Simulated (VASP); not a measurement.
# LaIn (Pm-3m) in VASP: a series of runs, part 2 of 2

VASP 6.6.1. Earlier steps stand in the parts before.

**3. Single point, PBEsol**

This run uses another cell than the first one, of 27.68 Å³/atom.

INCAR reads:

```
  ALGO = Normal
  EDIFF = 1E-6
  ENCUT = 520
  GGA = PS
  ISIF = 2
  ISMEAR = -1
  LASPH = True
  LCHARG = False
  LREAL = False
  LWAVE = False
  NBANDS = 19
  NELM = 80
  PREC = Accurate
  SIGMA = 0.1
```

KPOINTS reads:

```
k-points
0
Gamma
  12 12 12
```

POSCAR reads:

```
LaIn
1.0
    3.8114027915      0.0000000000      0.0000000000
    0.0000000000      3.8114027915      0.0000000000
    0.0000000000      0.0000000000      3.8114027915
La In
1 1
Direct
    0.5000000000      0.5000000000      0.5000000000
    0.0000000000      0.0000000000      0.0000000000
```

Potentials or basis: VASP PAW PBE potentials, release 64 (La, In_d).

Command:

```
cat potpaw_PBE.64/La/POTCAR potpaw_PBE.64/In_d/POTCAR > POTCAR
mpirun -np 1 vasp_std > vasp.out
```

OUTCAR:

```text
EDIFF = 1E-6
   ENCUT = 520
   GGA = PS
   ISIF = 2
   ISMEAR = -1
   LASPH = True
   LREAL = False
   NELM = 80
   PREC = Accurate

 ion  position               nearest neighbor table
   1  0.500  0.500  0.500-   2 3.30   2 3.30   2 3.30   2 3.30   2 3.30   2 3.30   2 3.30   2 3.30

   2  0.000  0.000  0.000-   1 3.30   1 3.30   1 3.30   1 3.30   1 3.30   1 3.30   1 3.30   1 3.30

  LATTYP: Found a simple cubic cell.
 ALAT       =     3.8114027915

  Lattice vectors:

 A1 = (   3.8114027915,   0.0000000000,   0.0000000000)
 A2 = (   0.0000000000,   3.8114027915,   0.0000000000)
 A3 = (   0.0000000000,   0.0000000000,   3.8114027915)

Analysis of symmetry for initial positions (statically):
=====================================================================
 Subroutine PRICEL returns:
 Original cell was already a primitive cell.

 Routine SETGRP: Setting up the symmetry group for a
 simple cubic supercell.

 Subroutine GETGRP returns: Found 48 space group operations
 (whereof 48 operations were pure point group operations)
 out of a pool of 48 trial point group operations.

The static configuration has the point symmetry O_h .

Analysis of symmetry for dynamics (positions and initial velocities):
=====================================================================
 Subroutine PRICEL returns:
 Original cell was already a primitive cell.

 Routine SETGRP: Setting up the symmetry group for a
 simple cubic supercell.

 Subroutine GETGRP returns: Found 48 space group operations
 (whereof 48 operations were pure point group operations)
 out of a pool of 48 trial point group operations.

The dynamic configuration has the point symmetry O_h .

 Subroutine INISYM returns: Found 48 space group operations
 (whereof 48 operations are pure point group operations),
 and found     1 'primitive' translations

[... 109 lines left out ...]
   ISMEAR =    -1;   SIGMA  =   0.10  broadening in eV -4-tet -1-fermi 0-gaus
   EFERMI_NEDOS =   21; number of points for ismear=-14 and -15
   IALGO  =     38    algorithm
   IMIX   =      4    mixing-type and parameters
     AMIX     =   0.40;   BMIX     =  1.00
     AMIX_MAG =   1.60;   BMIX_MAG =  1.00
  volume/ion in A,a.u.               =      27.68       186.82
  Fermi-wavevector in a.u.,A,eV,Ry     =   1.238969  2.341312 20.885540  1.535044
  Thomas-Fermi vector in A             =   2.373472
   LORBIT       =      0    0 simple, 1 ext, 2 COOP (PROOUT), +10 PAW based schemes
   GGA     = PS    functional components
   LHFCALC =     F    Hartree Fock is set to
   AEXX    =    0.0000 exact exchange contribution
   IVDW    =     0    specifies the selected vdW correction
   LEPSILON=     F    determine dielectric tensor
   LRPA    =     F    only Hartree local field effects (RPA)
 non-spin polarized calculation
  energy-cutoff  :      520.00
  volume of cell :       55.37
 maximum number of plane-waves:      1504
   NGX = 15   NGY = 15   NGZ = 15

 number of electron      23.9999993 magnetization

 Free energy of the ion-electron system (eV)
  ---------------------------------------------------
  ext. energy  EPLUGINS =         0.00000000
  ---------------------------------------------------
  free energy    TOTEN  =        -9.36556584 eV

  energy without entropy =       -9.32890981  energy(sigma->0) =       -9.34723782

 E-fermi :   8.9118     XC(G=0): -10.5807

 val. band max:        8.8673729662   @ k =   0.4167   0.0833   0.0833
 cond. band min:       8.9167785989   @ k =   0.4167   0.1667   0.0000
 fundamental gap:      0.0494056327
 Fermi energy:         8.9118344449

 k-point     1 :       0.0000    0.0000    0.0000
  band No.  band energies     occupation
      1     -23.7398      2.00000
      2      -7.1948      2.00000
      3      -7.1948      2.00000
      4      -7.1948      2.00000
      5      -5.2918      2.00000
      6      -5.2918      2.00000
[... 505 lines left out ...]
      6      -5.2559      2.00000
[... 11 lines left out ...]
     18      11.2163      0.00000
     19      11.3044      0.00000

 [... further k-points ...]

------------------------ aborting loop because EDIFF is reached ----------------------------------------

  FORCE on cell =-STRESS in cart. coord.  units (eV):
  Direction    XX          YY          ZZ          XY          YZ          ZX
  --------------------------------------------------------------------------------------
  -------------------------------------------------------------------------------------
  Total        1.3670264      1.3670264      1.3670264      0.0000000     -0.0000000      0.0000000
  in kB       39.5578737     39.5578737     39.5578737      0.0000000     -0.0000000      0.0000000
  external PRESSURE =      39.5578737 kB  Pullay stress =       0.0000000 kB

 VOLUME and BASIS-vectors are now :
 -----------------------------------------------------------------------------
  energy-cutoff  :      520.00
  volume of cell :       55.37
      direct lattice vectors                 reciprocal lattice vectors
     3.811402791  0.000000000  0.000000000     0.262370590  0.000000000  0.000000000
     0.000000000  3.811402791  0.000000000     0.000000000  0.262370590  0.000000000
     0.000000000  0.000000000  3.811402791     0.000000000  0.000000000  0.262370590

 POSITION                                       TOTAL-FORCE (eV/Angst)
 -----------------------------------------------------------------------------------
      1.90570      1.90570      1.90570         0.000000      0.000000      0.000000
      0.00000      0.00000      0.00000         0.000000      0.000000      0.000000
 -----------------------------------------------------------------------------------
    total drift:                               -0.000000      0.000000      0.000000

  FREE ENERGIE OF THE ION-ELECTRON SYSTEM (eV)
  ---------------------------------------------------
  free  energy   TOTEN  =        -9.3655658375 eV

  energy  without entropy=       -9.3289098116  energy(sigma->0) =       -9.34723782
```

OSZICAR:

```text
N       E                     dE             d eps       ncg     rms          rms(c)
DAV:   1     0.222688045526E+03    0.22269E+03   -0.99648E+03  3272   0.189E+03
DAV:   2     0.209155691152E+02   -0.20177E+03   -0.19364E+03  3512   0.319E+02
DAV:   3    -0.677396344241E+01   -0.27690E+02   -0.26900E+02  4026   0.144E+02
DAV:   4    -0.941112859501E+01   -0.26372E+01   -0.25527E+01  6078   0.352E+01
DAV:   5    -0.954173241886E+01   -0.13060E+00   -0.13047E+00  4419   0.615E+00    0.442E+00
DAV:   6    -0.939827534011E+01    0.14346E+00   -0.62469E-01  6015   0.101E+01    0.185E+00
DAV:   7    -0.937019207218E+01    0.28083E-01   -0.58606E-02  5078   0.310E+00    0.747E-01
DAV:   8    -0.936514508637E+01    0.50470E-02   -0.15169E-02  5392   0.126E+00    0.977E-02
DAV:   9    -0.936525544695E+01   -0.11036E-03   -0.68485E-04  5387   0.227E-01    0.592E-02
DAV:  10    -0.936542939027E+01   -0.17394E-03   -0.57247E-04  5369   0.143E-01    0.378E-02
DAV:  11    -0.936553628475E+01   -0.10689E-03   -0.56944E-04  5047   0.131E-01    0.207E-02
DAV:  12    -0.936556298272E+01   -0.26698E-04   -0.23195E-04  5682   0.748E-02    0.111E-02
DAV:  13    -0.936556530199E+01   -0.23193E-05   -0.56674E-05  5043   0.355E-02    0.334E-03
DAV:  14    -0.936556583746E+01   -0.53548E-06   -0.46480E-06  5046   0.173E-02
   1 F= -.93655658E+01 E0= -.93472378E+01  d E =-.366560E-01
```

stdout:

```text
POSCAR found type information on POSCAR LaIn
 POSCAR found :  2 types and       2 ions
 scaLAPACK will be used
 -----------------------------------------------------------------------------
|                                                                             |
|                                                                             |
|     You enforced a specific xc type in the INCAR file but a different       |
|     I HOPE YOU KNOW WHAT YOU ARE DOING!                                     |
|                                                                             |
 -----------------------------------------------------------------------------

 LDA part: xc-table for (Slater+PW92), standard interpolation
 POSCAR, INCAR and KPOINTS ok, starting setup
 FFT: planning ... GRIDC
 FFT: planning ... GRID_SOFT
 FFT: planning ... GRID
 WAVECAR not read
 entering main loop
```

It took 43 s on 1 thread of Intel Xeon Platinum 8488C (Sapphire Rapids), shared host; peak memory 0.24 GiB.

What came out:

```yaml
Free_energy: -9.3656 eV
Pressure: 4.0 GPa
Band_gap_on_the_k_mesh: zero (bands 12 and 13 overlap by 2.88 eV)
```

Caveat: the cell stands under pressure; the PAW data sets were made with another functional, which shifts forces and pressure a little; spin-orbit coupling is left out, which moves the levels of the heavy elements.

**4. Single point, PBEsol**

This run uses another cell than the first one, of 29.02 Å³/atom.

INCAR reads:

```
PREC = Accurate
ENCUT = 520
EDIFF = 1E-7
ISMEAR = -1
SIGMA = 0.1
LREAL = False
LASPH = True
NELM = 80
ALGO = Normal
ISIF = 2
LWAVE = False
LCHARG = True
GGA = PS
LELF = True
LVHAR = True
NBANDS = 19
```

KPOINTS reads:

```
Automatic mesh
0
Gamma
  12 12 12
```

POSCAR reads:

```
LaIn
1.0
    3.8719068142      0.0000000000      0.0000000000
    0.0000000000      3.8719068142      0.0000000000
    0.0000000000      0.0000000000      3.8719068142
La In
1 1
Direct
    0.5000000000      0.5000000000      0.5000000000
    0.0000000000      0.0000000000      0.0000000000
```

Command:

```
cat potpaw_PBE.64/La/POTCAR potpaw_PBE.64/In_d/POTCAR > POTCAR
mpirun -np 1 vasp_std > vasp.out
```

Wall time 61 s (1 thread of Intel Xeon Platinum 8488C (Sapphire Rapids), shared host); peak memory 0.26 GiB.

The run converged. Its results:

* Free energy: -9.4063 eV
* Pressure: 0.9 GPa
* Band gap on the k mesh: zero (bands 12 and 13 overlap by 2.73 eV)

Levels at points of the mesh, in eV from the Fermi level:
| k point | band 10 | band 11 | band 12 | band 13 | band 14 | band 15 |
| --- | --- | --- | --- | --- | --- | --- |
| (0.00, 0.00, 0.00) | -7.16 | -0.54 | -0.54 | 1.59 | 1.59 | 1.59 |
| (0.50, 0.00, 0.00) | -4.80 | -3.22 | -0.04 | 0.54 | 0.54 | 1.64 |
| (0.50, 0.50, 0.00) | -5.34 | -0.44 | -0.44 | 0.02 | 1.64 | 1.90 |
| (0.50, 0.50, 0.50) | -3.08 | -2.61 | -2.61 | -2.61 | 1.98 | 1.98 |

Caveat: the PAW data sets were made with another functional, which shifts forces and pressure a little; spin-orbit coupling is left out, which moves the levels of the heavy elements.

**5. Relaxation of cell and atoms, PBEsol, target pressure 1 GPa, at which the enthalpy is minimised**

This run uses another cell than the first one, of 29.56 Å³/atom.

INCAR reads:

```
SYSTEM = LaIn
ALGO = Normal
EDIFF = 1E-6
EDIFFG = -0.002
ENCUT = 600
GGA = PS
IBRION = 2
ISIF = 3
ISMEAR = -1
LASPH = .True.
LCHARG = .False.
LREAL = .False.
LWAVE = .False.
NELM = 100
NSW = 100
PREC = Accurate
PSTRESS = 10.0
SIGMA = 0.1
```

KPOINTS reads:

```
k-points
0
Gamma
  12 12 12
  0 0 0
```

POSCAR reads:

```
LaIn
1.0
    3.8958326728      0.0000000000      0.0000000000
    0.0000000000      3.8958326728      0.0000000000
    0.0000000000      0.0000000000      3.8958326728
La In
1 1
Direct
    0.5000000000      0.5000000000      0.5000000000
    0.0000000000      0.0000000000      0.0000000000
```

Command:

```
cat potpaw_PBE.64/La/POTCAR potpaw_PBE.64/In_d/POTCAR > POTCAR
mpirun -np 1 vasp_std > vasp.out
```

Run time: 1.7 min. Hardware: 1 thread of Intel Xeon Platinum 8488C (Sapphire Rapids), shared host; peak memory 0.29 GiB.

It converged, with:

- Free energy: -9.4067 eV
- Relaxed volume: 29.01 Å³/atom
- Relaxed cell: a = 3.871 Å, b = 3.871 Å, c = 3.871 Å, α = 90.00°, β = 90.00°, γ = 90.00°
- Space group after relaxing (to 0.1 Å): Pm-3m (No. 221)
- Energy change on relaxing (the run minimises the enthalpy): +1.6 meV/atom
- Ionic steps: 3
- Pressure after relaxing: 1.0 GPa
- Band gap on the k mesh: zero (bands 12 and 13 overlap by 2.73 eV)

The path:
```
step  energy change (eV)  largest force (eV/Å)  pressure (GPa)  volume (Å³)
   1              0.0000                0.0000           -0.06        59.13
   2              0.0076                0.0000            1.57        57.47
   3              0.0032                0.0000            0.99        58.03
```

Final structure:
```
La In
1.0
     3.87145    0.00000    0.00000
     0.00000    3.87145    0.00000
     0.00000    0.00000    3.87145
La In
1 1
Direct
  0.50000 0.50000 0.50000
  0.00000 0.00000 0.00000
```

Levels at points of the mesh, in eV from the Fermi level:
```tsv
k point	band 10	band 11	band 12	band 13	band 14	band 15
(0.00, 0.00, 0.00)	-7.16	-0.54	-0.54	1.59	1.59	1.59
(0.50, 0.00, 0.00)	-4.80	-3.22	-0.04	0.54	0.54	1.64
(0.50, 0.50, 0.00)	-5.34	-0.44	-0.44	0.03	1.64	1.91
(0.50, 0.50, 0.50)	-3.08	-2.61	-2.61	-2.61	1.98	1.98
```

Caveat: the cell is relaxed towards a set pressure, so the run minimises the enthalpy, not the energy; the PAW data sets were made with another functional, which shifts forces and pressure a little; spin-orbit coupling is left out, which moves the levels of the heavy elements.

**6. Relaxation of cell and atoms, PBEsol, target pressure 4 GPa, at which the enthalpy is minimised**

This run uses another cell than the first one, of 29.56 Å³/atom.

INCAR reads:

```
SYSTEM = LaIn
PREC = Accurate ; ENCUT = 600
EDIFF = 1E-7 ; ISMEAR = -1
SIGMA = 0.1 ; LREAL = .FALSE.
LASPH = .TRUE. ; NELM = 60
ALGO = Normal ; ISIF = 3
LWAVE = .FALSE. ; LCHARG = .FALSE.
GGA = PS ; IBRION = 2
NSW = 100 ; EDIFFG = -0.002
PSTRESS = 40.0
```

KPOINTS reads:

```
Automatic mesh
0
G
  12 12 12
  0 0 0
```

POSCAR is that of step 5.

Potentials or basis: VASP PAW PBE potentials, release 64 (La, In_d).

Command:

```
cat potpaw_PBE.64/La/POTCAR potpaw_PBE.64/In_d/POTCAR > POTCAR
mpirun -np 1 vasp_std > vasp.out
```

Wall time 3.1 min (1 thread of Intel Xeon Platinum 8488C (Sapphire Rapids), shared host); peak memory 0.29 GiB.

The run converged. Its results:

```
Free energy                                                : -9.3662 eV
Relaxed volume                                             : 27.68 Å³/atom
Relaxed cell                                               : a = 3.811 Å, b = 3.811 Å, c = 3.811 Å, α = 90.00°, β = 90.00°, γ = 90.00°
Space group after relaxing (to 0.1 Å)                      : Pm-3m (No. 221)
Energy change on relaxing (the run minimises the enthalpy) : +21.9 meV/atom
Ionic steps                                                : 6
Pressure after relaxing                                    : 4.0 GPa
Band gap on the k mesh                                     : zero (bands 12 and 13 overlap by 2.88 eV)
```

Step by step:
| step | energy change (eV) | largest force (eV/Å) | pressure (GPa) | volume (Å³) |
| --- | --- | --- | --- | --- |
| 1 | 0.0000 | 0.0000 | -0.05 | 59.13 |
| 2 | 0.1284 | 0.0000 | 7.39 | 52.96 |
| 3 | 0.0434 | 0.0000 | 3.99 | 55.38 |
| 4 | 0.0453 | 0.0000 | 4.08 | 55.30 |
| 5 | 0.0427 | 0.0000 | 3.94 | 55.41 |
| 6 | 0.0438 | 0.0000 | 4.00 | 55.36 |

Final structure:
```
La In
1.0
     3.81131    0.00000    0.00000
     0.00000    3.81131    0.00000
     0.00000    0.00000    3.81131
La In
1 1
Cartesian
  1.9057 1.9057 1.9057
  0.0000 0.0000 3.8113
```

Levels at points of the mesh, in eV from the Fermi level:
```csv
k point,band 10,band 11,band 12,band 13,band 14,band 15
"(0.00, 0.00, 0.00)",-7.29,-0.59,-0.59,1.70,1.70,1.70
"(0.50, 0.00, 0.00)",-4.75,-3.29,-0.09,0.54,0.54,1.74
"(0.50, 0.50, 0.00)",-5.45,-0.38,-0.38,0.06,1.75,2.04
"(0.50, 0.50, 0.50)",-3.03,-2.76,-2.76,-2.76,2.13,2.13
```

Caveat: the cell is relaxed towards a set pressure, so the run minimises the enthalpy, not the energy; the PAW data sets were made with another functional, which shifts forces and pressure a little; spin-orbit coupling is left out, which moves the levels of the heavy elements.

**7. Summary**

```tsv
task	cell	cutoff (eV)	gap on the mesh (eV)	pressure (GPa)
single point	a = 3.761 Å, 2 atoms	520	none	6.9
single point	a = 3.811 Å, 2 atoms	520	none	4.0
single point	a = 3.872 Å, 2 atoms	520	none	0.9
relaxation of cell and atoms	relaxed to 1 GPa from a = 3.896 Å, 2 atoms	600	none	1.0
relaxation of cell and atoms	relaxed to 4 GPa from a = 3.896 Å, 2 atoms	600	none	4.0
```

Alike in all rows: level PBEsol; potentials or basis VASP PAW PBE potentials, release 64 (La, In_d); no spin polarisation; k mesh 12 × 12 × 12; smearing fermi-dirac 0.1 eV.

Caveats: the PAW data sets were made with another functional, which shifts forces and pressure a little; spin-orbit coupling is left out, which moves the levels of the heavy elements; the cell stands under pressure (at least some runs); the cell is relaxed towards a set pressure, so the run minimises the enthalpy, not the energy (at least some runs).

Total energies depend on the potentials used, so only differences within one code and one set of settings carry meaning.

The gap in the log of VASP goes by the Fermi energy; the results here count the filled bands.